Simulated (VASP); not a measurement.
# Cr3B4: convergence with the k-mesh and smearing, part 5 of 5

A convergence test on Cr3B4: the k-mesh and smearing. The series runs use PBEsol. The start is a cell from a database of measured crystal structures.

VASP 6.6.1; PBEsol, spin-polarised from a ferromagnetic start; plane waves and PAW (Cr_pv, B).

So far. Step 20 (Smearing: ISMEAR = 2, SIGMA = 0.5): Against the run before the energy at zero width moves by -0.17 meV an atom and the pressure by -0.07 GPa, after 22 cycles in 42 s. The entropy term T·S comes to 2.58 meV an atom in size.

### Step 21. Smearing: ISMEAR = -5

Contents of INCAR:

```
SYSTEM = Cr3B4
PREC = Accurate
ENCUT = 420
EDIFF = 1E-06
NELM = 100
ISMEAR = -5
SIGMA = 0.05
LREAL = .FALSE.
ALGO = Normal
GGA = PS
NBANDS = 40
ISPIN = 2
MAGMOM = 3 3 3 0 0 0 0
LASPH = .TRUE.
LMAXMIX = 4
LORBIT = 11
LWAVE = .FALSE.
LCHARG = .FALSE.
KPAR = 8
ISIF = 2
```

Contents of POSCAR:

```
Cr3B4
1.0
   -2.9520000000      0.0000000000      0.0000000000
    0.0000000000      2.9860000000      0.0000000000
    1.4760000000     -1.4930000000     -6.5100000000
Cr B
3 4
Direct
    0.8139000000      0.8139000000      0.6278000000
    0.1861000000      0.1861000000      0.3722000000
    0.5000000000      0.0000000000      0.0000000000
    0.6393000000      0.6393000000      0.2786000000
    0.3607000000      0.3607000000      0.7214000000
    0.0649000000      0.5649000000      0.1298000000
    0.9351000000      0.4351000000      0.8702000000
```

Contents of KPOINTS:

```
Automatic mesh
0
Gamma
9 9 9
0 0 0
```

PAW data sets: Cr_pv and B (PBE family, release 64).

Command:

```sh
$ mpirun -np 8 vasp_std
```

Output:

```text
[... set-up lines as in an earlier step ...]
 entering main loop
       N       E                     dE             d eps       ncg     rms          rms(c)
DAV:   1     0.473945916066E+03    0.47395E+03   -0.22053E+04 20272   0.118E+03
DAV:   2    -0.461187196615E+02   -0.52006E+03   -0.49150E+03 20304   0.395E+02
DAV:   3    -0.741807275849E+02   -0.28062E+02   -0.27261E+02 23136   0.102E+02
DAV:   4    -0.746870393394E+02   -0.50631E+00   -0.50400E+00 23456   0.129E+01
[...]
DAV:  18    -0.622960077253E+02   -0.41709E-04   -0.29056E-05 25240   0.349E-02    0.110E-02
DAV:  19    -0.622960183901E+02   -0.10665E-04   -0.81491E-06 21512   0.167E-02    0.476E-03
DAV:  20    -0.622960192688E+02   -0.87878E-06   -0.87491E-07 12168   0.604E-03
   1 F= -.62296019E+02 E0= -.62296019E+02  d E =0.000000E+00  mag=     0.0006
 -----------------------------------------------------------------------------
|                                                                             |
|           W    W    AA    RRRRR   N    N  II  N    N   GGGG   !!!           |
|           W    W   A  A   R    R  NN   N  II  NN   N  G    G  !!!           |
|           W    W  A    A  R    R  N N  N  II  N N  N  G       !!!           |
|           W WW W  AAAAAA  RRRRR   N  N N  II  N  N N  G  GGG   !            |
|           WW  WW  A    A  R   R   N   NN  II  N   NN  G    G                |
|           W    W  A    A  R    R  N    N  II  N    N   GGGG   !!!           |
|                                                                             |
|     Tetrahedron method does not include variations of the Fermi             |
|     occupations, so forces and stress will be inaccurate. We suggest        |
|     using a different smearing scheme ISMEAR = 1 or 2 for metals in         |
|     relaxations.                                                            |
|                                                                             |
 -----------------------------------------------------------------------------
```

Elapsed: 42 s, on 8 MPI ranks of Intel Xeon 6975P-C (Granite Rapids), shared host; peak memory 3.3 GiB; 4.4 min of CPU time.

Parts of OUTCAR (step 21):

```text
  Total       -4.9625391     -7.5234726     -3.8575046     -0.0000000      0.0000000      0.0000000
  in kB     -138.5566520   -210.0592356   -107.7035171     -0.0000000      0.0000000      0.0000000
  external PRESSURE =    -152.1064682 kB  Pullay stress =       0.0000000 kB

 POSITION                                       TOTAL-FORCE (eV/Angst)
 -----------------------------------------------------------------------------------
     -1.47600      1.49300     -4.08698         0.000000     -0.000000     -0.251419
     -0.00000      0.00000     -2.42302        -0.000000      0.000000      0.251419
     -1.47600      0.00000      0.00000         0.000000      0.000000      0.000000
     -1.47600      1.49300     -1.81369         0.000000      0.000000     -0.177090
      0.00000      0.00000     -4.69631        -0.000000      0.000000      0.177090
      0.00000      1.49300     -0.84500         0.000000      0.000000     -0.745140
     -1.47600      0.00000     -5.66500         0.000000      0.000000      0.745140
 -----------------------------------------------------------------------------------
    total drift:                                0.000000      0.000000     -0.000000

  FREE ENERGIE OF THE ION-ELECTRON SYSTEM (eV)
  ---------------------------------------------------
  free  energy   TOTEN  =       -62.2960192688 eV

  energy  without entropy=      -62.2960192688  energy(sigma->0) =      -62.29601927

 magnetization (x)
# of ion       s       p       d       tot
------------------------------------------
    1        0.000  -0.000   0.000   0.000
    2        0.000  -0.000   0.000   0.000
    3        0.000   0.000   0.001   0.001
    4       -0.000  -0.000   0.000  -0.000
    5       -0.000  -0.000   0.000  -0.000
    6       -0.000  -0.000   0.000  -0.000
    7       -0.000  -0.000   0.000  -0.000
--------------------------------------------------
tot         -0.000  -0.000   0.001   0.001

[... 2 parts as in an earlier step ...]

[... 1 further part left out ...]
[key lines of the parts left out:]
E-fermi :  10.5556
```

With tetrahedra the forces and stress of a metal are not exact derivatives of the energy.

Against the first of the series the energy at zero width moves by -0.09 meV an atom and the pressure by -0.06 GPa, after 20 cycles in 42 s.

### Step 22. The smearing series as a table

This step: convergence of PBEsol results with the smearing; plane waves and PAW (VASP 6.6.1).

No new run; the numbers come from the runs before.

One cell and one 9×9×9 mesh. Free energy against width, by row:

```tsv
Gaussian width σ (eV)	free energy less that at the narrowest width (meV/atom)
0.01	0
0.05	-0.44
0.1	-1.92
0.2	-7.46
0.5	-46.1
```

Differences are taken from the run with ISMEAR = 0, SIGMA = 0.01. Results of the series, by row:

```tsv
setting	status	energy less the reference (meV/atom)	pressure (GPa)	largest force difference (meV/Å)	moment (μB)	SCF cycles	wall time (s)
ISMEAR = 0, SIGMA = 0.01	converged	0	-15.15	0	0.3602	17	33
ISMEAR = 0, SIGMA = 0.05	converged	0.03331	-15.17	7.032	0.205	21	40
ISMEAR = 0, SIGMA = 0.1	converged	-0.01889	-15.16	6.498	-1.00e-4	22	42
ISMEAR = 0, SIGMA = 0.2	converged	-0.1599	-14.99	7.907	0	21	40
ISMEAR = 0, SIGMA = 0.5	converged	-0.007659	-13.83	29.55	0	22	44
ISMEAR = 2, SIGMA = 0.01	converged	-0.00161	-15.15	4.948	0.3663	17	33
ISMEAR = 2, SIGMA = 0.05	converged	0.006499	-15.18	3.362	0.3185	19	37
ISMEAR = 2, SIGMA = 0.1	converged	0.02606	-15.18	7.309	0.2581	20	39
ISMEAR = 2, SIGMA = 0.2	converged	-0.1069	-15.21	8.236	-2.00e-4	21	39
ISMEAR = 2, SIGMA = 0.5	converged	-0.2813	-15.28	26.01	0	22	42
ISMEAR = -5	converged	-0.08651	-15.21	19.01	6.00e-4	20	42
```

### Step 23. Outcome

| Property | Result |
| --- | --- |
| k-mesh from which the energy stays within 10 meV/atom of the reference | 4 4 4 |
| k-mesh from which the energy stays within 1 meV/atom of the reference | 9 9 9 |
| k-mesh from which the pressure stays within 0.2 GPa of the reference | 5 5 5 |
| spread of the pressure over the k-mesh | 2.80 GPa |
| spread of the energy over the k-mesh | 112 meV/atom |
| spread of the pressure over the smearing | 1.45 GPa |
| spread of the energy over the smearing | 0.315 meV/atom |

In words: From 9 9 9 on, the energy stays within 1 meV an atom of the reference, at 30 % of its time. The pressure holds within 0.2 GPa from 5 5 5 on. The energy swings above and below the reference, since the sum over k-points is not variational. A metal's Fermi surface slows this convergence. The usual rule keeps the entropy term T·S under 1 meV an atom, which holds up to a width of 0.05 eV for Gaussian and 0.2 eV for second-order Methfessel-Paxton. That rule is made for Methfessel-Paxton; with the other schemes the zero-width estimate is the energy to use. Farthest in energy from the narrowest smearing lies ISMEAR = 2, SIGMA = 0.5 (-0.3 meV an atom, -0.13 GPa, 26.0 meV/Å in forces). On a fixed mesh a narrow width is not the exact answer for a metal: it samples the Fermi surface more noisily. Differences are taken from the run with 14 14 14, which is itself not the exact limit. The runs at 2 2 2; 3 3 3 are over 30 meV an atom or 2 GPa off and describe the material poorly.

[Lines on the potential files, build, host, timing and source positions are cut from VASP's logs without a mark.]

[Logs are printed without paths, hosts, clocks, repeated set-up lines and the standing remarks that a program may print on its own settings, such as how far it seeks lower states.]

[Hosts, paths, dates, database ids (printed as entryN), source tags and the programs' standing remarks are cut or masked in the printed files.]

[A measured line is paired with the nearest computed mode of its activity, which favours agreement.]

[In band tables of VASP the shares of atoms and orbitals are scaled to a sum of 1 inside the atoms' spheres.]
